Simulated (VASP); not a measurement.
# ZrIn3 (I4/mmm) in VASP: single point with PBEsol

Aim: the single point of ZrIn3 with PBEsol.

Program: VASP 6.6.1. These are calculated values, not measurements. Logs are shortened: lines on timing, memory, paths and dates and some standing lists are left out, and cuts for length are marked.

### 1 The cell of the first run

The structure is tetragonal, space group I4/mmm (No. 139). The conventional cell has a = 4.205 Å, b = 4.205 Å, c = 9.589 Å, α = 90.00°, β = 90.00°, γ = 90.00°. Zr (site symmetry 4/mmm) has 12 In at 2.97 to 3.19 Å within 3.9 Å. Within 3.9 Å of In (site symmetry -4m2) lie 8 In at 2.97 to 3.19 Å and 4 Zr at 3.19 Å. Within 3.9 Å of In (site symmetry 4/mmm) lie 4 Zr at 2.97 Å and 8 In at 3.19 Å.

### 2 Single point, PBEsol (strained)

Contents of INCAR:

```
  PREC = Accurate
  ENCUT = 520
  EDIFF = 1E-7
  ISMEAR = 0
  SIGMA = 0.1
  LREAL = False
  LASPH = True
  NELM = 100
  ALGO = Normal
  ISIF = 2
  LWAVE = False
  LCHARG = True
  GGA = PS
  LELF = True
  LVHAR = True
  NBANDS = 34
```

Contents of KPOINTS:

```
regular mesh
0
Gamma
  14 14 14
```

Contents of POSCAR:

```
ZrIn3
1.0
   -2.1026549305      2.1026549305      4.7942608995
    2.1026549305     -2.1026549305      4.7942608995
    2.1026549305      2.1026549305     -4.7942608995
Zr In
1 3
Direct
    0.0000000000      0.0000000000      0.0000000000
    0.2500000000      0.7500000000      0.5000000000
    0.7500000000      0.2500000000      0.5000000000
    0.5000000000      0.5000000000      0.0000000000
```

Potentials or basis: VASP PAW PBE potentials, release 64 (Zr_sv, In_d).

Started as:

```
$ cat potpaw_PBE.64/Zr_sv/POTCAR potpaw_PBE.64/In_d/POTCAR > POTCAR
$ mpirun -np 1 vasp_std > vasp.out
```

OUTCAR:

```text
PREC = Accurate
   ENCUT = 520
   EDIFF = 1E-7
   ISMEAR = 0
   LREAL = False
   LASPH = True
   NELM = 100
   ISIF = 2
   GGA = PS

 ion  position               nearest neighbor table
   1  0.000  0.000  0.000-   4 2.97   4 2.97   4 2.97   4 2.97   3 3.19   2 3.19   3 3.19   2 3.19
                             3 3.19   3 3.19   2 3.19   2 3.19
   2  0.250  0.750  0.500-   3 2.97   3 2.97   3 2.97   3 2.97   4 3.19   1 3.19   4 3.19   4 3.19
                             1 3.19   1 3.19   4 3.19   1 3.19
   3  0.750  0.250  0.500-   2 2.97   2 2.97   2 2.97   2 2.97   4 3.19   1 3.19   4 3.19   1 3.19
                             4 3.19   4 3.19   1 3.19   1 3.19
   4  0.500  0.500  0.000-   1 2.97   1 2.97   1 2.97   1 2.97   3 3.19   2 3.19   3 3.19   3 3.19
                             2 3.19   2 3.19   3 3.19   2 3.19

  LATTYP: Found a body centered tetragonal cell.
 ALAT       =     4.2053098610
 C/A-ratio  =     2.2800987599

  Lattice vectors:

 A1 = (  -2.1026549305,   2.1026549305,   4.7942608995)
 A2 = (   2.1026549305,  -2.1026549305,   4.7942608995)
 A3 = (   2.1026549305,   2.1026549305,  -4.7942608995)

Analysis of symmetry for initial positions (statically):
=====================================================================
 Subroutine PRICEL returns:
 Original cell was already a primitive cell.

 Routine SETGRP: Setting up the symmetry group for a
 body centered tetragonal supercell.

 Subroutine GETGRP returns: Found 16 space group operations
 (whereof 16 operations were pure point group operations)
 out of a pool of 16 trial point group operations.

The static configuration has the point symmetry D_4h.

Analysis of symmetry for dynamics (positions and initial velocities):
=====================================================================
 Subroutine PRICEL returns:
 Original cell was already a primitive cell.

 Routine SETGRP: Setting up the symmetry group for a
 body centered tetragonal supercell.

 Subroutine GETGRP returns: Found 16 space group operations
 (whereof 16 operations were pure point group operations)
 out of a pool of 16 trial point group operations.

The dynamic configuration has the point symmetry D_4h.

 Subroutine INISYM returns: Found 16 space group operations
 (whereof 16 operations are pure point group operations),
 and found     1 'primitive' translations

----------------------------------------------------------------------------------------

                                     Primitive cell

  volume of cell :      84.7847

  direct lattice vectors                    reciprocal lattice vectors
    -2.102654930  2.102654930  4.794260900     0.000000000  0.237794606  0.104291362
     2.102654930 -2.102654930  4.794260900     0.237794606  0.000000000  0.104291362
     2.102654930  2.102654930 -4.794260900     0.237794606  0.237794606  0.000000000

  length of vectors
     5.641564773  5.641564773  5.641564773     0.259659320  0.259659320  0.336292356

  position of ions in fractional coordinates (direct lattice)
     0.000000000  0.000000000  0.000000000
     0.250000000  0.750000000  0.500000000
     0.750000000  0.250000000  0.500000000
     0.500000000  0.500000000  0.000000000

  ion indices of the primitive-cell ions
   primitive index   ion index
                 1           1
                 2           2
                 3           3
                 4           4

----------------------------------------------------------------------------------------

 KPOINTS: regular mesh

Automatic generation of k-mesh.
 Grid dimensions read from file:
 generate k-points for:   14   14   14

 Generating k-lattice:

  Cartesian coordinates                     Fractional coordinates (reciprocal lattice)
     0.000000000  0.016985329  0.007449383     0.071428571  0.000000000  0.000000000
     0.016985329  0.000000000  0.007449383     0.000000000  0.071428571  0.000000000
     0.016985329  0.016985329  0.000000000     0.000000000  0.000000000  0.071428571

  Length of vectors
     0.018547094  0.018547094  0.024020883

  Shift w.r.t. Gamma in fractional coordinates (k-lattice)
     0.000000000  0.000000000  0.000000000

 Subroutine IBZKPT returns following result:
 ===========================================

 Found    244 irreducible k-points:

 Following reciprocal coordinates:
            Coordinates               Weight
  0.000000  0.000000  0.000000      1.000000
  0.071429  0.000000  0.000000      8.000000
  0.142857  0.000000 -0.000000      8.000000
  0.214286  0.000000 -0.000000      8.000000
  0.285714  0.000000  0.000000      8.000000
  0.357143  0.000000 -0.000000      8.000000
[... 16 lines left out ...]
  0.214286  0.142857  0.000000     16.000000
  0.285714  0.142857 -0.000000     16.000000
 [... further k-points ...]
   k-points           NKPTS =    244   k-points in BZ     NKDIM =    244   number of bands    NBANDS=     34
   number of dos      NEDOS =    301   number of ions     NIONS =      4
   total plane-waves  NPLWV =  74088
   dimension x,y,z NGX =    42 NGY =   42 NGZ =   42
   dimension x,y,z NGXF=    84 NGYF=   84 NGZF=   84
   ions per type =               1   3
   NGX,Y,Z   is equivalent  to a cutoff of  12.38, 12.38, 12.38 a.u.
   NGXF,Y,Z  is equivalent  to a cutoff of  24.75, 24.75, 24.75 a.u.
 SYSTEM =  unknown system
   PREC   = accura    normal or accurate (medium, high low for compatibility)
   ISTART =      0    job   : 0-new  1-cont  2-samecut
   ICHARG =      2    charge: 1-file 2-atom 10-const
   ISPIN  =      1    spin polarized calculation?
   LNONCOLLINEAR =      F non collinear calculations
   LSORBIT =      F    spin-orbit coupling
   LASPH  =      T    aspherical Exc in radial PAW
   ENCUT  =  520.0 eV  38.22 Ry    6.18 a.u.  10.49 10.49 10.49*2*pi/ulx,y,z
   NELM   =    100;   NELMIN=  2; NELMDL= -5     # of ELM steps
   EDIFF  = 0.1E-06   stopping-criterion for ELM
   LREAL  =      F    real-space projection
   EDIFFG = 0.1E-05   stopping-criterion for IOM
   NSW    =      0    number of steps for IOM
   IBRION =     -1    ionic relax: 0-MD 1-quasi-New 2-CG
   NFREE  =      0    steps in history (QN), initial steepest desc. (CG)
   ISIF   =      2    stress and relaxation
   ISYM   =      2    0-nonsym 1-usesym 2-fastsym
   POTIM  = 0.5000    time-step for ionic-motion
   TEBEG  =    0.0;   TEEND  =   0.0 temperature during run
   PSTRESS=    0.0 pullay stress
   NELECT =      51.0000    total number of electrons
   NUPDOWN=      -1.0000    fix difference up-down
   EMIN   =  10.00;   EMAX   =-10.00  energy-range for DOS
   EFERMI =   0.00;   METHOD = LEGACY
   ISMEAR =     0;   SIGMA  =   0.10  broadening in eV -4-tet -1-fermi 0-gaus
   EFERMI_NEDOS =   21; number of points for ismear=-14 and -15
   IALGO  =     38    algorithm
   IMIX   =      4    mixing-type and parameters
     AMIX     =   0.40;   BMIX     =  1.00
     AMIX_MAG =   1.60;   BMIX_MAG =  1.00
  volume/ion in A,a.u.               =      21.20       143.04
  Fermi-wavevector in a.u.,A,eV,Ry     =   1.381950  2.611507 25.984214  1.909786
  Thomas-Fermi vector in A             =   2.506687
   LORBIT       =      0    0 simple, 1 ext, 2 COOP (PROOUT), +10 PAW based schemes
   GGA     = PS    functional components
   LHFCALC =     F    Hartree Fock is set to
   AEXX    =    0.0000 exact exchange contribution
   IVDW    =     0    specifies the selected vdW correction
   LEPSILON=     F    determine dielectric tensor
   LRPA    =     F    only Hartree local field effects (RPA)
 non-spin polarized calculation
 Gauss-broadening in eV      SIGMA  =   0.10
  energy-cutoff  :      520.00
  volume of cell :       84.78
 maximum number of plane-waves:      2301
 NGX is ok and might be reduce to    42
   NGX = 21   NGY = 21   NGZ = 21

 number of electron      50.9999995 magnetization

 Free energy of the ion-electron system (eV)
  ---------------------------------------------------
  ext. energy  EPLUGINS =         0.00000000
  ---------------------------------------------------
  free energy    TOTEN  =       -19.20189613 eV

  energy without entropy =      -19.19524550  energy(sigma->0) =      -19.19857081

 E-fermi :   9.7322     XC(G=0): -11.5120

 val. band max:        9.7287155335   @ k =   0.5000   0.1429  -0.0000
 cond. band min:       9.7512544040   @ k =   0.5000   0.5000   0.2857
 fundamental gap:      0.0225388705
 Fermi energy:         9.7322310431

 k-point     1 :       0.0000    0.0000    0.0000
  band No.  band energies     occupation
      1     -39.0777      2.00000
      2     -17.1973      2.00000
      3     -17.1973      2.00000
      4     -17.1159      2.00000
      5      -5.1656      2.00000
      6      -4.9297      2.00000
[... 26 lines left out ...]
     33      13.8426      0.00000
     34      15.0004      0.00000

 k-point     2 :       0.0714    0.0000    0.0000
  band No.  band energies     occupation
      1     -39.0776      2.00000
      2     -17.1997      2.00000
      3     -17.1975      2.00000
      4     -17.1158      2.00000
      5      -5.1533      2.00000
      6      -4.9246      2.00000
[... 26 lines left out ...]
     33      14.4042      0.00000
     34      15.3282      0.00000

 k-point     3 :       0.1429    0.0000   -0.0000
  band No.  band energies     occupation
      1     -39.0774      2.00000
      2     -17.2062      2.00000
      3     -17.1980      2.00000
      4     -17.1157      2.00000
      5      -5.1170      2.00000
      6      -4.9100      2.00000
[... 26 lines left out ...]
     33      14.9910      0.00000
     34      15.9867      0.00000
[... 704 lines left out ...]
 k-point    23 :       0.2143    0.1429    0.0000
  band No.  band energies     occupation
      1     -39.0768      2.00000
      2     -17.2160      2.00000
      3     -17.2056      2.00000
      4     -17.1156      2.00000
      5      -5.0417      2.00000
      6      -4.8983      2.00000
[... 26 lines left out ...]
     33      15.1284      0.00000
     34      16.1057      0.00000

 k-point    24 :       0.2857    0.1429   -0.0000
  band No.  band energies     occupation
      1     -39.0764      2.00000
      2     -17.2253      2.00000
      3     -17.2062      2.00000
      4     -17.1153      2.00000
      5      -4.9851      2.00000
      6      -4.8840      2.00000
[... 26 lines left out ...]
     33      15.5397      0.00000
     34      16.0286      0.00000

 [... further k-points ...]
[... 5 lines left out ...]
  --------------------------------------------------------------------------------------
  -------------------------------------------------------------------------------------
  Total        1.0287074      1.0287074      1.9134400      0.0000000      0.0000000     -0.0000000
  in kB       19.4394857     19.4394857     36.1582809      0.0000000      0.0000000     -0.0000000
  external PRESSURE =      25.0124174 kB  Pullay stress =       0.0000000 kB

 VOLUME and BASIS-vectors are now :
 -----------------------------------------------------------------------------
  energy-cutoff  :      520.00
  volume of cell :       84.78
      direct lattice vectors                 reciprocal lattice vectors
    -2.102654930  2.102654930  4.794260900     0.000000000  0.237794606  0.104291362
     2.102654930 -2.102654930  4.794260900     0.237794606  0.000000000  0.104291362
     2.102654930  2.102654930 -4.794260900     0.237794606  0.237794606  0.000000000

 POSITION                                       TOTAL-FORCE (eV/Angst)
 -----------------------------------------------------------------------------------
      0.00000      0.00000      0.00000         0.000000      0.000000      0.000000
      2.10265      0.00000      2.39713         0.000000     -0.000000     -0.000000
      0.00000      2.10265      2.39713        -0.000000     -0.000000      0.000000
      0.00000      0.00000      4.79426         0.000000      0.000000      0.000000
 -----------------------------------------------------------------------------------
    total drift:                               -0.000000     -0.000000      0.000000

  FREE ENERGIE OF THE ION-ELECTRON SYSTEM (eV)
  ---------------------------------------------------
  free  energy   TOTEN  =       -19.2018961293 eV

  energy  without entropy=      -19.1952454953  energy(sigma->0) =      -19.19857081
```

Wall time 19 min (1 thread of Intel Xeon Platinum 8124M at 3.00GHz (Skylake/Cascade Lake), shared host); peak memory 0.69 GiB.

What came out:

```
Free energy            : -19.2019 eV
Pressure               : 2.5 GPa
Band gap on the k mesh : zero (an odd number of electrons rules out a gap without spin polarisation)
```

Stress tensor (GPa, compression positive):
```
1.94 0.00 0.00
0.00 1.94 0.00
0.00 0.00 3.62
```

Levels at points of the mesh, in eV from the Fermi level:
| k point | band 22 | band 23 | band 24 | band 25 | band 26 | band 27 | band 28 | band 29 | band 30 | band 31 |
| --- | --- | --- | --- | --- | --- | --- | --- | --- | --- | --- |
| (0.00, 0.00, 0.00) | -2.63 | -1.32 | -1.32 | -1.23 | 0.15 | 1.53 | 1.99 | 1.99 | 3.74 | 3.81 |
| (0.50, 0.00, 0.00) | -3.55 | -3.42 | -1.28 | -0.33 | 0.53 | 1.81 | 2.62 | 2.65 | 3.06 | 3.87 |
| (0.50, 0.50, 0.00) | -4.73 | -3.55 | -2.46 | -2.28 | -1.09 | 2.18 | 2.36 | 2.38 | 3.33 | 3.35 |
| (0.50, 0.50, 0.50) | -2.01 | -1.09 | -1.09 | -0.10 | 1.11 | 1.11 | 1.51 | 3.36 | 4.29 | 4.46 |

Caveat: the cell differs from its parent crystal (strained); the PAW data sets were made with another functional, which shifts forces and pressure a little; spin-orbit coupling is left out, which moves the levels of the heavy elements.

The gap in the log of VASP goes by the Fermi energy; the results here count the filled bands.